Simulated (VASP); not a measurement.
# Si (Cmm2) in VASP: further runs

Si is run at these levels: r2SCAN; tasks: single point.

Everything below comes from runs of VASP 6.6.1. Logs are shortened: lines on timing, memory, paths and dates and some standing lists are left out, and cuts for length are marked.

## 1. The cell of the first run

Symmetry: Cmm2, No. 35, orthorhombic system. Conventional cell: a = 7.681 Å, b = 7.681 Å, c = 5.431 Å, α = 90.00°, β = 90.00°, γ = 90.00°. Si (site symmetry mm2) has 4 Si at 2.25 to 2.46 Å within 3.0 Å. Si (site symmetry mm2) has 4 Si at 2.35 Å within 3.1 Å. Si (site symmetry 2) has 4 Si at 2.35 Å within 3.1 Å. Si (site symmetry m) has 4 Si at 2.25 to 2.35 Å within 3.0 Å. Si (site symmetry m) has 4 Si at 2.35 to 2.46 Å within 3.1 Å.

## 2. Single point, r2SCAN (atom 1 (Si) moved +0.180 Å along Cartesian [0 0 1])

POSCAR

```
Si
1.0
    5.4309400000      0.0000000000      0.0000000000
    0.0000000000     -5.4309400000      0.0000000000
    0.0000000000      0.0000000000     -5.4309400000
Si
8
Direct
    0.5000000000      0.0000000000     -0.0331434337
    0.0000000000      0.5000000000      0.0000000000
    0.0000000000      0.0000000000      0.5000000000
    0.5000000000      0.5000000000      0.5000000000
    0.7500000000      0.7500000000      0.7500000000
    0.2500000000      0.2500000000      0.7500000000
    0.2500000000      0.7500000000      0.2500000000
    0.7500000000      0.2500000000      0.2500000000
```

INCAR.step1

```
SYSTEM = Si
  PREC = Accurate
  ENCUT = 520
  ISMEAR = 0
  SIGMA = 0.05
  LREAL = .False.
  LASPH = .True.
  NELM = 60
  NBANDS = 26
  GGA = PE
  ALGO = Normal
  EDIFF = 1E-4
  LWAVE = .True.
  LCHARG = .False.
```

INCAR.step2

```
SYSTEM = Si
  PREC = Accurate
  ENCUT = 520
  EDIFF = 1E-7
  ISMEAR = 0
  SIGMA = 0.05
  LREAL = .False.
  LASPH = .True.
  NELM = 60
  ALGO = Normal
  ISIF = 2
  LWAVE = .False.
  LCHARG = .True.
  METAGGA = R2SCAN
  LMIXTAU = .True.
  LELF = .True.
  LVHAR = .True.
  NBANDS = 26
  ISTART = 1
```

KPOINTS

```
Automatic mesh
0
Gamma
  6 6 6
  0 0 0
```

Potentials or basis: VASP PAW PBE potentials, release 64 (Si).

Started as:

```sh
$ cat potpaw_PBE.64/Si/POTCAR > POTCAR
$ cp INCAR.step1 INCAR
$ mpirun -np 1 vasp_std > vasp.out
$ cp INCAR.step2 INCAR
$ mpirun -np 1 vasp_std > vasp.out
```

OUTCAR:

```text
SYSTEM = Si
   PREC = Accurate
   ENCUT = 520
   EDIFF = 1E-7
   ISMEAR = 0
   LREAL = .False.
   LASPH = .True.
   NELM = 60
   ISIF = 2
   METAGGA = R2SCAN
   ISTART = 1

 ion  position               nearest neighbor table
   1  0.500  0.000  0.967-   5 2.25   6 2.25   7 2.46   8 2.46
   2  0.000  0.500  0.000-   5 2.35   6 2.35   7 2.35   8 2.35
   3  0.000  0.000  0.500-   5 2.35   6 2.35   7 2.35   8 2.35
   4  0.500  0.500  0.500-   5 2.35   6 2.35   7 2.35   8 2.35
   5  0.750  0.750  0.750-   1 2.25   2 2.35   3 2.35   4 2.35
   6  0.250  0.250  0.750-   1 2.25   2 2.35   3 2.35   4 2.35
   7  0.250  0.750  0.250-   2 2.35   3 2.35   4 2.35   1 2.46
   8  0.750  0.250  0.250-   2 2.35   3 2.35   4 2.35   1 2.46

  LATTYP: Found a simple cubic cell.
 ALAT       =     5.4309400000

  Lattice vectors:

 A1 = (   5.4309400000,   0.0000000000,   0.0000000000)
 A2 = (   0.0000000000,  -5.4309400000,   0.0000000000)
 A3 = (   0.0000000000,   0.0000000000,  -5.4309400000)

Analysis of symmetry for initial positions (statically):
=====================================================================
 Subroutine PRICEL returns:
 Original cell was already a primitive cell.

 Routine SETGRP: Setting up the symmetry group for a
 simple cubic supercell.

 Subroutine GETGRP returns: Found  4 space group operations
 (whereof  2 operations were pure point group operations)
 out of a pool of 48 trial point group operations.

The static configuration has the point symmetry C_2 .
 The point group associated with its full space group is C_2v.

Analysis of symmetry for dynamics (positions and initial velocities):
=====================================================================
 Subroutine PRICEL returns:
 Original cell was already a primitive cell.

 Routine SETGRP: Setting up the symmetry group for a
 simple cubic supercell.

 Subroutine GETGRP returns: Found  4 space group operations
 (whereof  2 operations were pure point group operations)
 out of a pool of 48 trial point group operations.

The dynamic configuration has the point symmetry C_2 .
 The point group associated with its full space group is C_2v.

 Subroutine INISYM returns: Found  4 space group operations
 (whereof  2 operations are pure point group operations),
 and found     1 'primitive' translations

----------------------------------------------------------------------------------------

                                     Primitive cell

  volume of cell :     160.1862

[... 108 lines left out ...]
   POTIM  = 0.5000    time-step for ionic-motion
   TEBEG  =    0.0;   TEEND  =   0.0 temperature during run
   PSTRESS=    0.0 pullay stress
   NELECT =      32.0000    total number of electrons
   NUPDOWN=      -1.0000    fix difference up-down
   EMIN   =  10.00;   EMAX   =-10.00  energy-range for DOS
   EFERMI =   0.00;   METHOD = LEGACY
   ISMEAR =     0;   SIGMA  =   0.05  broadening in eV -4-tet -1-fermi 0-gaus
   EFERMI_NEDOS =   21; number of points for ismear=-14 and -15
   IALGO  =     38    algorithm
   IMIX   =      4    mixing-type and parameters
     AMIX     =   0.40;   BMIX     =  1.00
     AMIX_MAG =   1.60;   BMIX_MAG =  1.00
  volume/ion in A,a.u.               =      20.02       135.12
  Fermi-wavevector in a.u.,A,eV,Ry     =   0.957010  1.808487 12.461143  0.915868
  Thomas-Fermi vector in A             =   2.085990
   LORBIT       =      0    0 simple, 1 ext, 2 COOP (PROOUT), +10 PAW based schemes
   METAGGA = R2SCAN    functional components
   LHFCALC =     F    Hartree Fock is set to
   AEXX    =    0.0000 exact exchange contribution
   IVDW    =     0    specifies the selected vdW correction
   LEPSILON=     F    determine dielectric tensor
   LRPA    =     F    only Hartree local field effects (RPA)
 non-spin polarized calculation
 Gauss-broadening in eV      SIGMA  =   0.05
  energy-cutoff  :      520.00
  volume of cell :      160.19
 maximum number of plane-waves:      4337
   NGX = 21   NGY = 21   NGZ = 21

 number of electron      32.0000004 magnetization

 Free energy of the ion-electron system (eV)
  ---------------------------------------------------
  ext. energy  EPLUGINS =         0.00000000
  ---------------------------------------------------
  free energy    TOTEN  =       -69.97159715 eV

  energy without entropy =      -69.97159715  energy(sigma->0) =      -69.97159715

 E-fermi :   6.1638     XC(G=0):  -9.8553

 val. band max:        5.9658345920   @ k =   0.0000   0.0000   0.0000
 cond. band min:       6.4394954691   @ k =   0.0000   0.0000   0.0000
 fundamental gap:      0.4736608771
 Fermi energy:         6.1638384621

 k-point     1 :       0.0000    0.0000    0.0000
  band No.  band energies     occupation
      1      -6.8080      2.00000
      2      -2.7216      2.00000
      3      -2.5876      2.00000
      4      -2.4283      2.00000
      5      -2.4271      2.00000
      6      -2.2884      2.00000
[... 685 lines left out ...]
     25      11.1512      0.00000
     26      11.2830      0.00000

 [... further k-points ...]

------------------------ aborting loop because EDIFF is reached ----------------------------------------

  FORCE on cell =-STRESS in cart. coord.  units (eV):
  Direction    XX          YY          ZZ          XY          YZ          ZX
  --------------------------------------------------------------------------------------
  -------------------------------------------------------------------------------------
  Total        1.0293120      1.0293120      0.4010763      1.7918140      0.0000000      0.0000000
  in kB       10.2951482     10.2951482      4.0115532     17.9216711      0.0000000      0.0000000
  external PRESSURE =       8.2006165 kB  Pullay stress =       0.0000000 kB

 VOLUME and BASIS-vectors are now :
 -----------------------------------------------------------------------------
  energy-cutoff  :      520.00
  volume of cell :      160.19
      direct lattice vectors                 reciprocal lattice vectors
     5.430940000  0.000000000  0.000000000     0.184130187  0.000000000  0.000000000
     0.000000000 -5.430940000  0.000000000     0.000000000 -0.184130187  0.000000000
     0.000000000  0.000000000 -5.430940000     0.000000000  0.000000000 -0.184130187

 POSITION                                       TOTAL-FORCE (eV/Angst)
 -----------------------------------------------------------------------------------
      2.71547      0.00000     -5.25094         0.000000     -0.000000     -2.513744
      0.00000     -2.71547      0.00000         0.000000     -0.000000     -0.324535
      0.00000      0.00000     -2.71547         0.000000     -0.000000      0.183786
      2.71547     -2.71547     -2.71547         0.000000     -0.000000      0.183786
      4.07320     -4.07320     -4.07320         0.547967      0.547967      0.666777
      1.35773     -1.35773     -4.07320        -0.547967     -0.547967      0.666777
      1.35773     -4.07320     -1.35773         0.351051     -0.351051      0.568576
      4.07320     -1.35773     -1.35773        -0.351051      0.351051      0.568576
 -----------------------------------------------------------------------------------
    total drift:                                0.000000     -0.000000      0.000041

  FREE ENERGIE OF THE ION-ELECTRON SYSTEM (eV)
  ---------------------------------------------------
  free  energy   TOTEN  =       -69.9715971463 eV

  energy  without entropy=      -69.9715971463  energy(sigma->0) =      -69.97159715
```

OUTCAR.step1:

```text
SYSTEM = Si
   PREC = Accurate
   ENCUT = 520
   ISMEAR = 0
   LREAL = .False.
   LASPH = .True.
   NELM = 60
[... 941 lines left out ...]
      1.35773     -1.35773     -4.07320        -0.548040     -0.548040      0.644965
      1.35773     -4.07320     -1.35773         0.354360     -0.354360      0.550276
      4.07320     -1.35773     -1.35773        -0.354360      0.354360      0.550276
 -----------------------------------------------------------------------------------
    total drift:                                0.000000     -0.000000      0.000193

  FREE ENERGIE OF THE ION-ELECTRON SYSTEM (eV)
  ---------------------------------------------------
  free  energy   TOTEN  =       -43.1592259389 eV

  energy  without entropy=      -43.1592259030  energy(sigma->0) =      -43.15922592
```

Wall time 3.9 min (1 thread of Intel Xeon 6975P-C (Granite Rapids), shared host); peak memory 0.33 GiB.

Results:

| Property | Result |
| --- | --- |
| Free energy | -69.9716 eV |
| Pressure | 0.8 GPa |
| Largest force | 2.514 eV/Å |
| Band gap on the k mesh | 0.47 eV |

Forces in eV/Å, atoms in the order of the input:
```
Si   0.000  0.000 -2.514
Si   0.000  0.000 -0.325
Si   0.000  0.000  0.184
Si   0.000  0.000  0.184
Si   0.548  0.548  0.667
Si  -0.548 -0.548  0.667
Si   0.351 -0.351  0.569
Si  -0.351  0.351  0.569
```

Caveat: the cell differs from its parent crystal (atom 1 (Si) moved +0.180 Å along Cartesian [0 0 1]); the PAW data sets were made with another functional, which shifts forces and pressure a little. A k mesh can miss the band edges.

## 3. Single point, r2SCAN (atom 1 (Si) moved +0.405 Å along Cartesian [0 0 1])

POSCAR, as its differences from that of step 2:

```diff
@@ -8,3 +8,3 @@
 Direct
-    0.5000000000      0.0000000000     -0.0331434337
+    0.5000000000      0.0000000000     -0.0745727259
     0.0000000000      0.5000000000      0.0000000000
```

INCAR.step1

```
SYSTEM = Si
PREC     = Accurate       ! precision mode
ENCUT    = 520            ! plane-wave cutoff, eV
ISMEAR   = 0              ! smearing method
SIGMA    = 0.05           ! smearing width, eV
LREAL    = .False.        ! projectors in reciprocal space
LASPH    = .True.         ! aspherical terms in the spheres
NELM     = 60             ! most SCF steps
NBANDS   = 26             ! bands
GGA      = PE             ! functional
ALGO     = Normal         ! electronic algorithm
EDIFF    = 1E-4           ! SCF threshold, eV
LWAVE    = .True.         ! write WAVECAR
LCHARG   = .False.        ! write CHGCAR
```

INCAR.step2

```
SYSTEM = Si
PREC     = Accurate       ! precision mode
ENCUT    = 520            ! plane-wave cutoff, eV
EDIFF    = 1E-6           ! SCF threshold, eV
ISMEAR   = 0              ! smearing method
SIGMA    = 0.05           ! smearing width, eV
LREAL    = .False.        ! projectors in reciprocal space
LASPH    = .True.         ! aspherical terms in the spheres
NELM     = 60             ! most SCF steps
ALGO     = Normal         ! electronic algorithm
ISIF     = 2              ! what is computed and relaxed
LWAVE    = .False.        ! write WAVECAR
LCHARG   = .True.         ! write CHGCAR
METAGGA  = R2SCAN         ! meta-GGA
LMIXTAU  = .True.       
LELF     = .True.         ! ELF
LVHAR    = .True.       
NBANDS   = 26             ! bands
ISTART   = 1
```

KPOINTS

```
regular mesh
0
Gamma
  6 6 6
  0 0 0
```

Potentials or basis: VASP PAW PBE potentials, release 64 (Si).

Started as:

```sh
$ cat potpaw_PBE.64/Si/POTCAR > POTCAR
$ cp INCAR.step1 INCAR
$ mpirun -np 1 vasp_std > vasp.out
$ cp INCAR.step2 INCAR
$ mpirun -np 1 vasp_std > vasp.out
```

Run time: 3.5 min. Hardware: 1 thread of Intel Xeon 6975P-C (Granite Rapids), shared host; peak memory 0.33 GiB.

The run converged. Its results:

```yaml
Free_energy: -69.0929 eV
Pressure: 2.1 GPa
Largest_force: 5.166 eV/Å
Band_gap_on_the_k_mesh: 0.23 eV (least direct gap 0.34 eV)
```

Forces on the atoms (eV/Å):
```
Si   0.000  0.000 -5.166
Si   0.000  0.000 -0.673
Si   0.000  0.000  0.400
Si   0.000  0.000  0.400
Si   1.518  1.518  1.477
Si  -1.518 -1.518  1.477
Si   0.566 -0.566  1.043
Si  -0.566  0.566  1.043
```

Stress tensor (GPa, compression positive):
```
3.10 4.37 0.00
4.37 3.10 0.00
0.00 0.00 0.04
```

Levels at points of the mesh, in eV from the valence-band top:
| k point | band 14 | band 15 | band 16 | band 17 | band 18 | band 19 |
| --- | --- | --- | --- | --- | --- | --- |
| (0.00, 0.00, 0.00) | -0.80 | -0.43 | -0.11 | 0.24 | 0.32 | 0.55 |
| (0.50, 0.00, 0.00) | -2.37 | -2.15 | -2.07 | 0.88 | 0.89 | 2.81 |
| (0.00, 0.00, 0.50) | -2.62 | -2.19 | -1.75 | 0.64 | 1.04 | 3.02 |
| (0.50, 0.50, 0.00) | -1.90 | -1.72 | -1.15 | 1.78 | 2.26 | 2.33 |
| (0.00, 0.50, 0.50) | -1.81 | -1.59 | -1.36 | 2.02 | 2.13 | 2.35 |
| (0.50, 0.50, 0.50) | -1.58 | -1.27 | -0.79 | 1.27 | 1.39 | 1.47 |

Caveat: the cell differs from its parent crystal (atom 1 (Si) moved +0.405 Å along Cartesian [0 0 1]); the PAW data sets were made with another functional, which shifts forces and pressure a little.
